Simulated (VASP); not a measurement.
# GaMo3 (Pm-3n) in VASP: a series of runs

Runs on GaMo3. Level: r2SCAN. Tasks: single point.

Program: VASP 6.6.1. These are calculated values, not measurements. Logs are shortened: lines on timing, memory, paths and dates and some standing lists are left out, and cuts for length are marked.

### Step 1. The cell of the first run

It takes space group Pm-3n (No. 223, cubic). The conventional cell has a = 5.004 Å, b = 5.004 Å, c = 5.004 Å, α = 90.00°, β = 90.00°, γ = 90.00°. Ga (site symmetry m-3) has 12 Mo at 2.80 Å within 3.7 Å. Mo (site symmetry -4m2) has 10 Mo at 2.50 to 3.06 Å and 4 Ga at 2.80 Å within 3.3 Å.

### Step 2. Single point, r2SCAN

POSCAR reads:

```
GaMo3
1.0
    5.0040474000      0.0000000000      0.0000000000
    0.0000000000      5.0040474000      0.0000000000
    0.0000000000      0.0000000000      5.0040474000
Ga Mo
2 6
Direct
    0.0000000000      0.0000000000      0.0000000000
    0.5000000000      0.5000000000      0.5000000000
    0.2500000000      0.0000000000      0.5000000000
    0.5000000000      0.7500000000      0.0000000000
    0.7500000000      0.0000000000      0.5000000000
    0.5000000000      0.2500000000      0.0000000000
    0.0000000000      0.5000000000      0.7500000000
    0.0000000000      0.5000000000      0.2500000000
```

INCAR.step1 reads:

```
SYSTEM = GaMo3
ALGO     = Normal         ! electronic algorithm
EDIFF    = 1E-4           ! SCF threshold, eV
ENCUT    = 520            ! plane-wave cutoff, eV
GGA      = PE             ! functional
ISMEAR   = -1             ! smearing method
LASPH    = .True.         ! aspherical terms in the spheres
LCHARG   = .False.        ! write CHGCAR
LREAL    = .False.        ! projectors in reciprocal space
LWAVE    = .True.         ! write WAVECAR
NBANDS   = 65             ! bands
NELM     = 80             ! most SCF steps
PREC     = Accurate       ! precision mode
SIGMA    = 0.1            ! smearing width, eV
```

INCAR.step2 reads:

```
SYSTEM = GaMo3
ALGO     = Normal         ! electronic algorithm
EDIFF    = 1E-6           ! SCF threshold, eV
ENCUT    = 520            ! plane-wave cutoff, eV
ISIF     = 2              ! what is computed and relaxed
ISMEAR   = -1             ! smearing method
ISTART   = 1            
LASPH    = .True.         ! aspherical terms in the spheres
LCHARG   = .False.        ! write CHGCAR
LMIXTAU  = .True.       
LREAL    = .False.        ! projectors in reciprocal space
LWAVE    = .False.        ! write WAVECAR
METAGGA  = R2SCAN         ! meta-GGA
NBANDS   = 65             ! bands
NELM     = 80             ! most SCF steps
PREC     = Accurate       ! precision mode
SIGMA    = 0.1            ! smearing width, eV
```

KPOINTS reads:

```
k-points
0
Gamma
  7 7 7
  0 0 0
```

Potentials or basis: VASP PAW PBE potentials, release 64 (Ga_d, Mo_sv).

Command:

```
cat potpaw_PBE.64/Ga_d/POTCAR potpaw_PBE.64/Mo_sv/POTCAR > POTCAR
cp INCAR.step1 INCAR
mpirun -np 1 vasp_std > vasp.out
cp INCAR.step2 INCAR
mpirun -np 1 vasp_std > vasp.out
```

OUTCAR:

```text
SYSTEM = GaMo3
   EDIFF = 1E-6
   ENCUT = 520
   ISIF = 2
   ISMEAR = -1
   ISTART = 1
   LASPH = .True.
   LREAL = .False.
   METAGGA = R2SCAN
   NELM = 80
   PREC = Accurate

 ion  position               nearest neighbor table
   1  0.000  0.000  0.000-   3 2.80   4 2.80   5 2.80   6 2.80   7 2.80   8 2.80   3 2.80   5 2.80
                             7 2.80   8 2.80   4 2.80   6 2.80
   2  0.500  0.500  0.500-   3 2.80   4 2.80   5 2.80   6 2.80   7 2.80   8 2.80   4 2.80   6 2.80
                             3 2.80   5 2.80   7 2.80   8 2.80
   3  0.250  0.000  0.500-   5 2.50   5 2.50   1 2.80   1 2.80   2 2.80   2 2.80   8 3.06   4 3.06
                             4 3.06   6 3.06   6 3.06   7 3.06   8 3.06   7 3.06
   4  0.500  0.750  0.000-   6 2.50   6 2.50   1 2.80   2 2.80   2 2.80   1 2.80   8 3.06   5 3.06
                             3 3.06   5 3.06   3 3.06   7 3.06   7 3.06   8 3.06
   5  0.750  0.000  0.500-   3 2.50   3 2.50   1 2.80   1 2.80   2 2.80   2 2.80   8 3.06   4 3.06
                             4 3.06   6 3.06   6 3.06   7 3.06   8 3.06   7 3.06
   6  0.500  0.250  0.000-   4 2.50   4 2.50   1 2.80   2 2.80   2 2.80   1 2.80   8 3.06   3 3.06
                             3 3.06   5 3.06   5 3.06   7 3.06   7 3.06   8 3.06
   7  0.000  0.500  0.750-   8 2.50   8 2.50   1 2.80   2 2.80   1 2.80   2 2.80   3 3.06   4 3.06
                             5 3.06   3 3.06   5 3.06   6 3.06   4 3.06   6 3.06
   8  0.000  0.500  0.250-   7 2.50   7 2.50   1 2.80   2 2.80   1 2.80   2 2.80   3 3.06   4 3.06
                             5 3.06   3 3.06   5 3.06   6 3.06   4 3.06   6 3.06

  LATTYP: Found a simple cubic cell.
 ALAT       =     5.0040474000

  Lattice vectors:

 A1 = (   5.0040474000,   0.0000000000,   0.0000000000)
 A2 = (   0.0000000000,   5.0040474000,   0.0000000000)
 A3 = (   0.0000000000,   0.0000000000,   5.0040474000)

Analysis of symmetry for initial positions (statically):
=====================================================================
 Subroutine PRICEL returns:
 Original cell was already a primitive cell.

 Routine SETGRP: Setting up the symmetry group for a
 simple cubic supercell.

 Subroutine GETGRP returns: Found 48 space group operations
 (whereof 24 operations were pure point group operations)
 out of a pool of 48 trial point group operations.

The static configuration has the point symmetry T_h .
 The point group associated with its full space group is O_h .

Analysis of symmetry for dynamics (positions and initial velocities):
=====================================================================
 Subroutine PRICEL returns:
 Original cell was already a primitive cell.

 Routine SETGRP: Setting up the symmetry group for a
 simple cubic supercell.

 Subroutine GETGRP returns: Found 48 space group operations
 (whereof 24 operations were pure point group operations)
 out of a pool of 48 trial point group operations.

The dynamic configuration has the point symmetry T_h .
 The point group associated with its full space group is O_h .

 Subroutine INISYM returns: Found 48 space group operations
 (whereof 24 operations are pure point group operations),
 and found     1 'primitive' translations

----------------------------------------------------------------------------------------

                                     Primitive cell

  volume of cell :     125.3038

  direct lattice vectors                    reciprocal lattice vectors
     5.004047400  0.000000000  0.000000000     0.199838235  0.000000000  0.000000000
     0.000000000  5.004047400  0.000000000     0.000000000  0.199838235  0.000000000
     0.000000000  0.000000000  5.004047400     0.000000000  0.000000000  0.199838235

  length of vectors
     5.004047400  5.004047400  5.004047400     0.199838235  0.199838235  0.199838235

  position of ions in fractional coordinates (direct lattice)
     0.000000000  0.000000000  0.000000000
     0.500000000  0.500000000  0.500000000
     0.250000000  0.000000000  0.500000000
     0.500000000  0.750000000  0.000000000
     0.750000000  0.000000000  0.500000000
     0.500000000  0.250000000  0.000000000
     0.000000000  0.500000000  0.750000000
     0.000000000  0.500000000  0.250000000

  ion indices of the primitive-cell ions
   primitive index   ion index
                 1           1
                 2           2
                 3           3
                 4           4
                 5           5
                 6           6
                 7           7
                 8           8

----------------------------------------------------------------------------------------

 KPOINTS: k-points

Automatic generation of k-mesh.
 Grid dimensions read from file:
 generate k-points for:    7    7    7

 Generating k-lattice:

  Cartesian coordinates                     Fractional coordinates (reciprocal lattice)
     0.028548319  0.000000000  0.000000000     0.142857143  0.000000000  0.000000000
     0.000000000  0.028548319  0.000000000     0.000000000  0.142857143  0.000000000
     0.000000000  0.000000000  0.028548319     0.000000000  0.000000000  0.142857143

  Length of vectors
     0.028548319  0.028548319  0.028548319

  Shift w.r.t. Gamma in fractional coordinates (k-lattice)
     0.000000000  0.000000000  0.000000000

 Subroutine IBZKPT returns following result:
 ===========================================

 Found     20 irreducible k-points:

 Following reciprocal coordinates:
            Coordinates               Weight
  0.000000  0.000000  0.000000      1.000000
  0.142857  0.000000  0.000000      6.000000
  0.285714  0.000000  0.000000      6.000000
  0.428571  0.000000  0.000000      6.000000
  0.142857  0.142857  0.000000     12.000000
  0.285714  0.142857  0.000000     24.000000
[... 12 lines left out ...]
  0.428571  0.428571  0.285714     24.000000
  0.428571  0.428571  0.428571      8.000000
   k-points           NKPTS =     20   k-points in BZ     NKDIM =     20   number of bands    NBANDS=     65
   number of dos      NEDOS =    301   number of ions     NIONS =      8
   total plane-waves  NPLWV =  64000
   dimension x,y,z NGX =    40 NGY =   40 NGZ =   40
   dimension x,y,z NGXF=    80 NGYF=   80 NGZF=   80
   ions per type =               2   6
   NGX,Y,Z   is equivalent  to a cutoff of  13.29, 13.29, 13.29 a.u.
   NGXF,Y,Z  is equivalent  to a cutoff of  26.58, 26.58, 26.58 a.u.
 SYSTEM =  GaMo3
   PREC   = accura    normal or accurate (medium, high low for compatibility)
   ISTART =      1    job   : 0-new  1-cont  2-samecut
   ICHARG =      0    charge: 1-file 2-atom 10-const
   ISPIN  =      1    spin polarized calculation?
   LNONCOLLINEAR =      F non collinear calculations
   LSORBIT =      F    spin-orbit coupling
   LASPH  =      T    aspherical Exc in radial PAW
   ENCUT  =  520.0 eV  38.22 Ry    6.18 a.u.   9.30  9.30  9.30*2*pi/ulx,y,z
   NELM   =     80;   NELMIN=  2; NELMDL=  0     # of ELM steps
   EDIFF  = 0.1E-05   stopping-criterion for ELM
   LREAL  =      F    real-space projection
   EDIFFG = 0.1E-04   stopping-criterion for IOM
   NSW    =      0    number of steps for IOM
   IBRION =     -1    ionic relax: 0-MD 1-quasi-New 2-CG
   NFREE  =      0    steps in history (QN), initial steepest desc. (CG)
   ISIF   =      2    stress and relaxation
   ISYM   =      2    0-nonsym 1-usesym 2-fastsym
   POTIM  = 0.5000    time-step for ionic-motion
   TEBEG  =    0.0;   TEEND  =   0.0 temperature during run
   PSTRESS=    0.0 pullay stress
   NELECT =     110.0000    total number of electrons
   NUPDOWN=      -1.0000    fix difference up-down
   EMIN   =  10.00;   EMAX   =-10.00  energy-range for DOS
   EFERMI =   0.00;   METHOD = LEGACY
   ISMEAR =    -1;   SIGMA  =   0.10  broadening in eV -4-tet -1-fermi 0-gaus
   EFERMI_NEDOS =   21; number of points for ismear=-14 and -15
   IALGO  =     38    algorithm
   IMIX   =      4    mixing-type and parameters
     AMIX     =   0.40;   BMIX     =  1.00
     AMIX_MAG =   1.60;   BMIX_MAG =  1.00
  volume/ion in A,a.u.               =      15.66       105.70
  Fermi-wavevector in a.u.,A,eV,Ry     =   1.567536  2.962214 33.431834  2.457170
  Thomas-Fermi vector in A             =   2.669702
   LORBIT       =      0    0 simple, 1 ext, 2 COOP (PROOUT), +10 PAW based schemes
   METAGGA = R2SCAN    functional components
   LHFCALC =     F    Hartree Fock is set to
   AEXX    =    0.0000 exact exchange contribution
   IVDW    =     0    specifies the selected vdW correction
   LEPSILON=     F    determine dielectric tensor
   LRPA    =     F    only Hartree local field effects (RPA)
 non-spin polarized calculation
  energy-cutoff  :      520.00
  volume of cell :      125.30
 maximum number of plane-waves:      3407
 NGX is ok and might be reduce to    40
   NGX = 19   NGY = 19   NGZ = 19

 number of electron     110.0000036 magnetization

 Free energy of the ion-electron system (eV)
  ---------------------------------------------------
  ext. energy  EPLUGINS =         0.00000000
  ---------------------------------------------------
  free energy    TOTEN  =      -180.80159029 eV

  energy without entropy =     -180.68211060  energy(sigma->0) =     -180.74185044

 E-fermi :  10.9461     XC(G=0): -14.2964

 val. band max:       10.9244724056   @ k =   0.4286   0.2857   0.1429
 cond. band min:      10.9902844098   @ k =   0.4286   0.4286   0.0000
 fundamental gap:      0.0658120042
 Fermi energy:        10.9460663434

 k-point     1 :       0.0000    0.0000    0.0000
  band No.  band energies     occupation
      1     -52.1029      2.00000
      2     -52.0076      2.00000
      3     -52.0076      2.00000
      4     -51.7228      2.00000
      5     -51.7228      2.00000
      6     -51.7228      2.00000
[... 57 lines left out ...]
     64      13.9159      0.00000
     65      13.9222      0.00000

 k-point     2 :       0.1429    0.0000    0.0000
  band No.  band energies     occupation
      1     -52.0951      2.00000
      2     -52.0112      2.00000
      3     -51.9971      2.00000
      4     -51.7386      2.00000
      5     -51.7228      2.00000
      6     -51.7228      2.00000
[... 1281 lines left out ...]
     64      12.8148      0.00000
     65      12.9805      0.00000

------------------------ aborting loop because EDIFF is reached ----------------------------------------

  FORCE on cell =-STRESS in cart. coord.  units (eV):
  Direction    XX          YY          ZZ          XY          YZ          ZX
  --------------------------------------------------------------------------------------
  -------------------------------------------------------------------------------------
  Total       -6.2390223     -6.2390223     -6.2390223      0.0000000      0.0000000      0.0000000
  in kB      -79.7742766    -79.7742766    -79.7742766      0.0000000      0.0000000      0.0000000
  external PRESSURE =     -79.7742766 kB  Pullay stress =       0.0000000 kB

 VOLUME and BASIS-vectors are now :
 -----------------------------------------------------------------------------
  energy-cutoff  :      520.00
  volume of cell :      125.30
      direct lattice vectors                 reciprocal lattice vectors
     5.004047400  0.000000000  0.000000000     0.199838235  0.000000000  0.000000000
     0.000000000  5.004047400  0.000000000     0.000000000  0.199838235  0.000000000
     0.000000000  0.000000000  5.004047400     0.000000000  0.000000000  0.199838235

 POSITION                                       TOTAL-FORCE (eV/Angst)
 -----------------------------------------------------------------------------------
      0.00000      0.00000      0.00000         0.000000     -0.000000     -0.000000
      2.50202      2.50202      2.50202         0.000000     -0.000000     -0.000000
      1.25101      0.00000      2.50202        -0.000000     -0.000000     -0.000000
      2.50202      3.75304      0.00000         0.000000     -0.000000      0.000000
      3.75304      0.00000      2.50202         0.000000      0.000000      0.000000
      2.50202      1.25101      0.00000        -0.000000      0.000000     -0.000000
      0.00000      2.50202      3.75304        -0.000000      0.000000     -0.000000
      0.00000      2.50202      1.25101         0.000000     -0.000000      0.000000
 -----------------------------------------------------------------------------------
    total drift:                               -0.000000     -0.000000      0.000000

  FREE ENERGIE OF THE ION-ELECTRON SYSTEM (eV)
  ---------------------------------------------------
  free  energy   TOTEN  =      -180.8015902880 eV

  energy  without entropy=     -180.6821105989  energy(sigma->0) =     -180.74185044
```

It took 4.8 min on 1 thread of Intel Xeon Platinum 8488C (Sapphire Rapids), shared host; peak memory 0.33 GiB.

Results:

```yaml
Free_energy: -180.8016 eV
Pressure: -8.0 GPa
Band_gap_on_the_k_mesh: zero (bands 55 and 56 overlap by 2.24 eV)
```

Levels at points of the mesh, in eV from the Fermi level:
```csv
k point,band 51,band 52,band 53,band 54,band 55,band 56,band 57,band 58
"(0.00, 0.00, 0.00)",-1.61,-1.61,-1.21,-1.21,1.49,1.49,1.49,2.48
```

Caveat: the cell stands under tension; the PAW data sets were made with another functional, which shifts forces and pressure a little.

### Step 3. Single point, r2SCAN

This run uses another cell than the first one, of 15.96 Å³/atom.

Changes to POSCAR since step 2:

```diff
@@ -2,5 +2,5 @@
 1.0
-    5.0040474000      0.0000000000      0.0000000000
-    0.0000000000      5.0040474000      0.0000000000
-    0.0000000000      0.0000000000      5.0040474000
+    5.0359211700      0.0000000000      0.0000000000
+    0.0000000000      5.0359211700      0.0000000000
+    0.0000000000      0.0000000000      5.0359211700
 Ga Mo
```

INCAR.step1 reads:

```
SYSTEM = GaMo3
ALGO = Normal ; EDIFF = 1E-4
ENCUT = 520 ; GGA = PE
ISMEAR = -1 ; LASPH = .True.
LCHARG = .False. ; LREAL = .False.
LWAVE = .True. ; NBANDS = 65
NELM = 60 ; PREC = Accurate
SIGMA = 0.1
```

INCAR.step2 reads:

```
SYSTEM = GaMo3
ALGO = Normal ; EDIFF = 1E-6
ENCUT = 520 ; ISIF = 2
ISMEAR = -1 ; ISTART = 1
LASPH = .True. ; LCHARG = .True.
LELF = .True. ; LMIXTAU = .True.
LREAL = .False. ; LVHAR = .True.
LWAVE = .False. ; METAGGA = R2SCAN
NBANDS = 65 ; NELM = 60
PREC = Accurate ; SIGMA = 0.1
```

KPOINTS is that of step 2.

Potentials or basis: VASP PAW PBE potentials, release 64 (Ga_d, Mo_sv).

Command:

```
cat potpaw_PBE.64/Ga_d/POTCAR potpaw_PBE.64/Mo_sv/POTCAR > POTCAR
cp INCAR.step1 INCAR
mpirun -np 1 vasp_std > vasp.out
cp INCAR.step2 INCAR
mpirun -np 1 vasp_std > vasp.out
```

Run time: 5.2 min. Hardware: 1 thread of Intel Xeon Platinum 8488C (Sapphire Rapids), shared host; peak memory 0.33 GiB.

The run converged. Its results:

| Property | Result |
| --- | --- |
| Free energy | -180.6525 eV |
| Pressure | -11.7 GPa |
| Band gap on the k mesh | zero (bands 55 and 56 overlap by 2.21 eV) |

Levels at points of the mesh, in eV from the Fermi level:
| k point | band 51 | band 52 | band 53 | band 54 | band 55 | band 56 | band 57 | band 58 |
| --- | --- | --- | --- | --- | --- | --- | --- | --- |
| (0.00, 0.00, 0.00) | -1.57 | -1.57 | -1.18 | -1.18 | 1.45 | 1.45 | 1.45 | 2.41 |

Caveat: the cell stands under tension; the PAW data sets were made with another functional, which shifts forces and pressure a little.

The gap in the log of VASP goes by the Fermi energy; the results here count the filled bands.